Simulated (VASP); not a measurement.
# Li3Nd (Fm-3m) in VASP: reference runs

How does Li3Nd come out in PBE? The cell is run as given and disturbed.

Everything below comes from runs of VASP 6.6.1. Logs are shortened: lines on timing, memory, paths and dates and some standing lists are left out, and cuts for length are marked.

## (1) Starting point

The structure is cubic, space group Fm-3m (No. 225). Conventional cell: a = 7.334 Å, b = 7.334 Å, c = 7.334 Å, α = 90.00°, β = 90.00°, γ = 90.00°. Around Nd (site symmetry m-3m) lie 8 Li at 3.18 Å. Around Li (site symmetry m-3m) lie 8 Li at 3.18 Å. Li (site symmetry -43m) is surrounded by 4 Nd at 3.18 Å and 4 Li at 3.18 Å.

The cell comes from a database or a generator and needn't be the stable form of this composition.

## (2) Single point, PBE, collinear spin, ferromagnetic start

INCAR

```
  PREC = Accurate
  ENCUT = 520
  EDIFF = 1E-7
  ISMEAR = -1
  SIGMA = 0.05
  LREAL = F
  LASPH = T
  NELM = 150
  ALGO = Normal
  ISIF = 2
  LWAVE = F
  LCHARG = F
  ISPIN = 2
  MAGMOM = 3 0 0 0
  LORBIT = 11
  LMAXMIX = 6
  GGA = PE
  NBANDS = 24
```

KPOINTS

```
regular mesh
0
Gamma
  6 6 6
```

POSCAR

```
Li3Nd
1.0
    0.0000000000      3.6669570000      3.6669570000
    3.6669570000      0.0000000000      3.6669570000
    3.6669570000      3.6669570000      0.0000000000
Nd Li
1 3
Direct
    0.0000000000      0.0000000000      0.0000000000
    0.5000000000      0.5000000000      0.5000000000
    0.7500000000      0.7500000000      0.7500000000
    0.2500000000      0.2500000000      0.2500000000
```

Potentials or basis: VASP PAW PBE potentials, release 64 (Nd, Li_sv).

Run with:

```sh
> cat potpaw_PBE.64/Nd/POTCAR potpaw_PBE.64/Li_sv/POTCAR > POTCAR
> mpirun -np 1 vasp_std > vasp.out
```

OUTCAR:

```text
PREC = Accurate
   ENCUT = 520
   EDIFF = 1E-7
   ISMEAR = -1
   LREAL = F
   LASPH = T
   NELM = 150
   ISIF = 2
   ISPIN = 2
   LORBIT = 11
   GGA = PE

 ion  position               nearest neighbor table
   1  0.000  0.000  0.000-
   2  0.500  0.500  0.500-
   3  0.750  0.750  0.750-
   4  0.250  0.250  0.250-

  LATTYP: Found a face centered cubic cell.
 ALAT       =     7.3339140000

  Lattice vectors:

 A1 = (   0.0000000000,   3.6669570000,   3.6669570000)
 A2 = (   3.6669570000,   0.0000000000,   3.6669570000)
 A3 = (   3.6669570000,   3.6669570000,   0.0000000000)

Analysis of symmetry for initial positions (statically):
=====================================================================
 Subroutine PRICEL returns:
 Original cell was already a primitive cell.

 Routine SETGRP: Setting up the symmetry group for a
 face centered cubic supercell.

 Subroutine GETGRP returns: Found 48 space group operations
 (whereof 48 operations were pure point group operations)
 out of a pool of 48 trial point group operations.

The static configuration has the point symmetry O_h .

Analysis of symmetry for dynamics (positions and initial velocities):
=====================================================================
 Subroutine PRICEL returns:
 Original cell was already a primitive cell.

 Routine SETGRP: Setting up the symmetry group for a
 face centered cubic supercell.

 Subroutine GETGRP returns: Found 48 space group operations
 (whereof 48 operations were pure point group operations)
 out of a pool of 48 trial point group operations.

The dynamic configuration has the point symmetry O_h .

Analysis of structural, dynamic, and magnetic symmetry:
=====================================================================
 Subroutine PRICEL returns:
 Original cell was already a primitive cell.

 Routine SETGRP: Setting up the symmetry group for a
 face centered cubic supercell.

 Subroutine GETGRP returns: Found 48 space group operations
 (whereof 48 operations were pure point group operations)
 out of a pool of 48 trial point group operations.

The overall configuration has the point symmetry O_h .

 Subroutine INISYM returns: Found 48 space group operations
 (whereof 48 operations are pure point group operations),
 and found     1 'primitive' translations

----------------------------------------------------------------------------------------

                                     Primitive cell

  volume of cell :      98.6160

  direct lattice vectors                    reciprocal lattice vectors
     0.000000000  3.666957000  3.666957000    -0.136352840  0.136352840  0.136352840
     3.666957000  0.000000000  3.666957000     0.136352840 -0.136352840  0.136352840
     3.666957000  3.666957000  0.000000000     0.136352840  0.136352840 -0.136352840

  length of vectors
     5.185860322  5.185860322  5.185860322     0.236170046  0.236170046  0.236170046

  position of ions in fractional coordinates (direct lattice)
     0.000000000  0.000000000  0.000000000
     0.500000000  0.500000000  0.500000000
     0.750000000  0.750000000  0.750000000
     0.250000000  0.250000000  0.250000000

  ion indices of the primitive-cell ions
   primitive index   ion index
                 1           1
                 2           2
                 3           3
                 4           4

----------------------------------------------------------------------------------------

 KPOINTS: regular mesh

Automatic generation of k-mesh.
 Grid dimensions read from file:
 generate k-points for:    6    6    6

 Generating k-lattice:

  Cartesian coordinates                     Fractional coordinates (reciprocal lattice)
    -0.022725473  0.022725473  0.022725473     0.166666667  0.000000000  0.000000000
     0.022725473 -0.022725473  0.022725473     0.000000000  0.166666667  0.000000000
     0.022725473  0.022725473 -0.022725473     0.000000000  0.000000000  0.166666667

  Length of vectors
     0.039361674  0.039361674  0.039361674

  Shift w.r.t. Gamma in fractional coordinates (k-lattice)
     0.000000000  0.000000000  0.000000000

 Subroutine IBZKPT returns following result:
 ===========================================

 Found     16 irreducible k-points:

 Following reciprocal coordinates:
            Coordinates               Weight
  0.000000  0.000000  0.000000      1.000000
  0.166667  0.000000  0.000000      8.000000
  0.333333  0.000000  0.000000      8.000000
  0.500000  0.000000  0.000000      4.000000
  0.166667  0.166667  0.000000      6.000000
  0.333333  0.166667  0.000000     24.000000
[... 8 lines left out ...]
 -0.333333  0.333333  0.166667     24.000000
 -0.333333  0.500000  0.166667     12.000000
   k-points           NKPTS =     16   k-points in BZ     NKDIM =     16   number of bands    NBANDS=     24
   number of dos      NEDOS =    301   number of ions     NIONS =      4
   total plane-waves  NPLWV =  64000
   dimension x,y,z NGX =    40 NGY =   40 NGZ =   40
   dimension x,y,z NGXF=    80 NGYF=   80 NGZF=   80
   ions per type =               1   3
   NGX,Y,Z   is equivalent  to a cutoff of  12.82, 12.82, 12.82 a.u.
   NGXF,Y,Z  is equivalent  to a cutoff of  25.65, 25.65, 25.65 a.u.
 SYSTEM =  unknown system
   PREC   = accura    normal or accurate (medium, high low for compatibility)
   ISTART =      0    job   : 0-new  1-cont  2-samecut
   ICHARG =      2    charge: 1-file 2-atom 10-const
   ISPIN  =      2    spin polarized calculation?
   LNONCOLLINEAR =      F non collinear calculations
   LSORBIT =      F    spin-orbit coupling
   LASPH  =      T    aspherical Exc in radial PAW
   ENCUT  =  520.0 eV  38.22 Ry    6.18 a.u.   9.64  9.64  9.64*2*pi/ulx,y,z
   NELM   =    150;   NELMIN=  2; NELMDL= -5     # of ELM steps
   EDIFF  = 0.1E-06   stopping-criterion for ELM
   LREAL  =      F    real-space projection
   EDIFFG = 0.1E-05   stopping-criterion for IOM
   NSW    =      0    number of steps for IOM
   IBRION =     -1    ionic relax: 0-MD 1-quasi-New 2-CG
   NFREE  =      0    steps in history (QN), initial steepest desc. (CG)
   ISIF   =      2    stress and relaxation
   ISYM   =      2    0-nonsym 1-usesym 2-fastsym
   POTIM  = 0.5000    time-step for ionic-motion
   TEBEG  =    0.0;   TEEND  =   0.0 temperature during run
   PSTRESS=    0.0 pullay stress
   NELECT =      23.0000    total number of electrons
   NUPDOWN=      -1.0000    fix difference up-down
   EMIN   =  10.00;   EMAX   =-10.00  energy-range for DOS
   EFERMI =   0.00;   METHOD = LEGACY
   ISMEAR =    -1;   SIGMA  =   0.05  broadening in eV -4-tet -1-fermi 0-gaus
   EFERMI_NEDOS =   21; number of points for ismear=-14 and -15
   IALGO  =     38    algorithm
   IMIX   =      4    mixing-type and parameters
     AMIX     =   0.40;   BMIX     =  1.00
     AMIX_MAG =   1.60;   BMIX_MAG =  1.00
  volume/ion in A,a.u.               =      24.65       166.37
  Fermi-wavevector in a.u.,A,eV,Ry     =   1.007709  1.904293 13.816398  1.015477
  Thomas-Fermi vector in A             =   2.140530
   LORBIT       =     11    0 simple, 1 ext, 2 COOP (PROOUT), +10 PAW based schemes
   GGA     = PE    functional components
   LHFCALC =     F    Hartree Fock is set to
   AEXX    =    0.0000 exact exchange contribution
   IVDW    =     0    specifies the selected vdW correction
   LEPSILON=     F    determine dielectric tensor
   LRPA    =     F    only Hartree local field effects (RPA)
 spin polarized calculation
  energy-cutoff  :      520.00
  volume of cell :       98.62
 maximum number of plane-waves:      2685
 NGX is ok and might be reduce to    40
   NGX = 19   NGY = 19   NGZ = 19

 number of electron      23.0000006 magnetization       4.6049313

 Free energy of the ion-electron system (eV)
  ---------------------------------------------------
  ext. energy  EPLUGINS =         0.00000000
  ---------------------------------------------------
  free energy    TOTEN  =       -11.44787461 eV

  energy without entropy =      -11.34831993  energy(sigma->0) =      -11.39809727

 E-fermi :   1.8945     XC(G=0):  -7.9833

 val. band max:        1.8906838140   @ k =   0.5000   0.3333   0.0000
 cond. band min:       1.8988838267   @ k =   0.5000   0.1667   0.0000
 fundamental gap:      0.0082000126
 Fermi energy:         1.8944956278

 spin component 1

 k-point     1 :       0.0000    0.0000    0.0000
  band No.  band energies     occupation
      1     -44.3966      1.00000
      2     -44.3942      1.00000
      3     -44.0437      1.00000
      4     -35.7712      1.00000
      5     -17.0225      1.00000
      6     -17.0225      1.00000
[... 389 lines left out ...]
      6     -17.0421      1.00000
[... 15 lines left out ...]
     22       3.9672      0.00000
     23       5.1437      0.00000
 Fermi energy:         1.8944956278

 spin component 2

 k-point     1 :       0.0000    0.0000    0.0000
  band No.  band energies     occupation
      1     -44.3505      1.00000
      2     -44.3482      1.00000
      3     -44.0357      1.00000
      4     -34.0944      1.00000
      5     -15.7052      1.00000
      6     -15.7052      1.00000
[... 389 lines left out ...]
      6     -15.7281      1.00000
[... 15 lines left out ...]
     22       4.8045      0.00000
     23       5.8400      0.00000
 [bands above 23 left out]

------------------------ aborting loop because EDIFF is reached ----------------------------------------

  FORCE on cell =-STRESS in cart. coord.  units (eV):
  Direction    XX          YY          ZZ          XY          YZ          ZX
  --------------------------------------------------------------------------------------
  -------------------------------------------------------------------------------------
  Total        0.7693874      0.7693874      0.7693874     -0.0000000     -0.0000000     -0.0000000
  in kB       12.4999486     12.4999486     12.4999486     -0.0000000     -0.0000000     -0.0000000
  external PRESSURE =      12.4999486 kB  Pullay stress =       0.0000000 kB

 VOLUME and BASIS-vectors are now :
 -----------------------------------------------------------------------------
  energy-cutoff  :      520.00
  volume of cell :       98.62
      direct lattice vectors                 reciprocal lattice vectors
     0.000000000  3.666957000  3.666957000    -0.136352840  0.136352840  0.136352840
     3.666957000  0.000000000  3.666957000     0.136352840 -0.136352840  0.136352840
     3.666957000  3.666957000  0.000000000     0.136352840  0.136352840 -0.136352840

 POSITION                                       TOTAL-FORCE (eV/Angst)
 -----------------------------------------------------------------------------------
      0.00000      0.00000      0.00000        -0.000000     -0.000000     -0.000000
      3.66696      3.66696      3.66696        -0.000000     -0.000000     -0.000000
      5.50044      5.50044      5.50044        -0.000000     -0.000000     -0.000000
      1.83348      1.83348      1.83348         0.000000      0.000000      0.000000
 -----------------------------------------------------------------------------------
    total drift:                               -0.000000      0.000000      0.000000

  FREE ENERGIE OF THE ION-ELECTRON SYSTEM (eV)
  ---------------------------------------------------
  free  energy   TOTEN  =       -11.4478746087 eV

  energy  without entropy=      -11.3483199287  energy(sigma->0) =      -11.39809727

 total charge

# of ion       s       p       d       f       tot
--------------------------------------------------
    1        2.007   5.435   0.427   3.329  11.199
    2        2.034   0.041   0.000   0.000   2.075
    3        2.045   0.046   0.000   0.000   2.091
    4        2.045   0.046   0.000   0.000   2.091
--------------------------------------------------
tot          8.130   5.569   0.427   3.329  17.456

 magnetization (x)

# of ion       s       p       d       f       tot
--------------------------------------------------
    1       -0.010  -0.112   0.216   3.321   3.415
    2       -0.002   0.008   0.000   0.000   0.006
    3        0.007   0.013   0.000   0.000   0.020
    4        0.007   0.013   0.000   0.000   0.020
--------------------------------------------------
tot          0.003  -0.078   0.216   3.321   3.462
```

Run time: 3.9 min. Hardware: 1 thread of Intel Xeon Platinum 8375C at 2.90GHz (Ice Lake), shared host; peak memory 0.32 GiB.

Results:

```yaml
Free_energy: -11.4479 eV
Band_gap_on_the_k_mesh: none (metal or under the smearing width)
Net_moment: 4.60 μB per cell
Site_moments: Nd +3.42; Li +0.01, +0.02 μB
Valence_electrons_inside_the_program's_atomic_spheres: Nd 11.20; Li 2.08, 2.09
```

Levels at points of the mesh, in eV from the Fermi level:
Spin up:
| k point | band 11 | band 12 | band 13 | band 14 | band 15 | band 16 |
| --- | --- | --- | --- | --- | --- | --- |
| (0.00, 0.00, 0.00) | -0.61 | -0.15 | -0.15 | -0.15 | 0.03 | 0.03 |
| (0.50, 0.00, 0.00) | -0.67 | -0.61 | -0.19 | -0.19 | 0.06 | 0.10 |
| (0.50, 0.50, 0.00) | -0.72 | -0.66 | -0.41 | 0.10 | 0.10 | 0.13 |
Spin down:
```csv
k point,band 7,band 8,band 9,band 10,band 11,band 12
"(0.00, 0.00, 0.00)",-17.60,-3.27,0.52,0.52,0.52,1.75
"(0.50, 0.00, 0.00)",-17.61,-1.77,-0.95,0.36,0.36,1.77
"(0.50, 0.50, 0.00)",-17.62,-1.50,-0.27,0.23,0.96,0.96
```

Caveat: the cutoff is under 1.25 times the usual one of these potentials, so pressure, stress and relaxed cells hold a basis-set (Pulay) error; the magnetic or orbital state may not be the lowest; spin-orbit coupling is left out, which moves the levels of the heavy elements; without U or exact exchange the f levels are misplaced, which can close gaps and shift moments and volumes.

[end of part 1 of 2]
